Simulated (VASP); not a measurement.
Crystal: Ba2IBrF2.

```xyz
6
Lattice="4.6234 0.0000 0.0000 0.0000 4.6234 0.0000 0.0000 0.0000 7.9914" Properties=species:S:1:pos:R:3 pbc="T T T"
Ba    2.3117    2.3117    6.6120
Ba    0.0000    0.0000    1.4799
I     0.0000    0.0000    5.1256
Br    2.3117    2.3117    2.7179
F     2.3117    0.0000    0.0237
F     0.0000    2.3117    0.0237
```

* Program: VASP 6.6.1
* Task: relaxation of cell and atoms
* Functional: LDA
* Potentials or basis: VASP PAW LDA potentials, release 64 (Ba_sv, I, Br, F)
* Cutoff: 600 eV
* k mesh: 4 × 4 × 2
* Occupations: gaussian, width 0.02 eV
* Spin: no spin polarisation

At the start: pressure -4.1 GPa; volume 28.47 Å³/atom.

Q: Where does the relaxation end?

A: Over 12 steps the energy falls by 40.2 meV/atom and the volume is 25.58 Å³/atom (-10.2 %); space group P4mm (No. 99, to 0.1 Å) before and after.

Step by step:
| step | energy change (eV) | largest force (eV/Å) | pressure (GPa) | volume (Å³) |
| --- | --- | --- | --- | --- |
| 1 | 0.0000 | 0.3351 | -4.06 | 170.82 |
| 2 | -0.2338 | 0.2047 | 0.24 | 153.61 |
| 3 | -0.2346 | 0.1786 | -0.04 | 154.45 |
| 4 | -0.2378 | 0.1227 | -0.03 | 154.16 |
| 5 | -0.2410 | 0.0198 | -0.01 | 153.59 |
| 6 | -0.2411 | 0.0228 | 0.01 | 153.45 |
| 7 | -0.2411 | 0.0186 | 0.01 | 153.47 |
| 8 | -0.2412 | 0.0144 | -0.01 | 153.53 |
| 9 | -0.2413 | 0.0129 | -0.05 | 153.62 |
| 10 | -0.2413 | 0.0174 | 0.04 | 153.34 |
| 11 | -0.2413 | 0.0133 | 0.01 | 153.46 |
| 12 | -0.2413 | 0.0090 | 0.00 | 153.46 |

Final structure:
```cif
data_structure
_symmetry_space_group_name_H-M 'P 1'
_symmetry_Int_Tables_number 1
_cell_length_a 4.4790
_cell_length_b 4.4790
_cell_length_c 7.6492
_cell_angle_alpha 90.000
_cell_angle_beta 90.000
_cell_angle_gamma 90.000
_cell_volume 153.46
loop_
_atom_site_label
_atom_site_type_symbol
_atom_site_fract_x
_atom_site_fract_y
_atom_site_fract_z
_atom_site_occupancy
Ba1 Ba 0.50000 0.50000 0.82724 1
Ba2 Ba 0.00000 0.00000 0.18713 1
I1 I 0.00000 0.00000 0.63991 1
Br1 Br 0.50000 0.50000 0.33809 1
F1 F 0.50000 0.00000 0.00381 1
F2 F 0.00000 0.50000 0.00381 1
```

Time and hardware: the LDA cell relaxation behind this (6 atoms in its input) took 5.5 min on one MPI rank of Intel Xeon Platinum 8488C (Sapphire Rapids). The command was `mpirun -np 1 vasp_std > vasp.out`. The host was shared, so the time is rough.
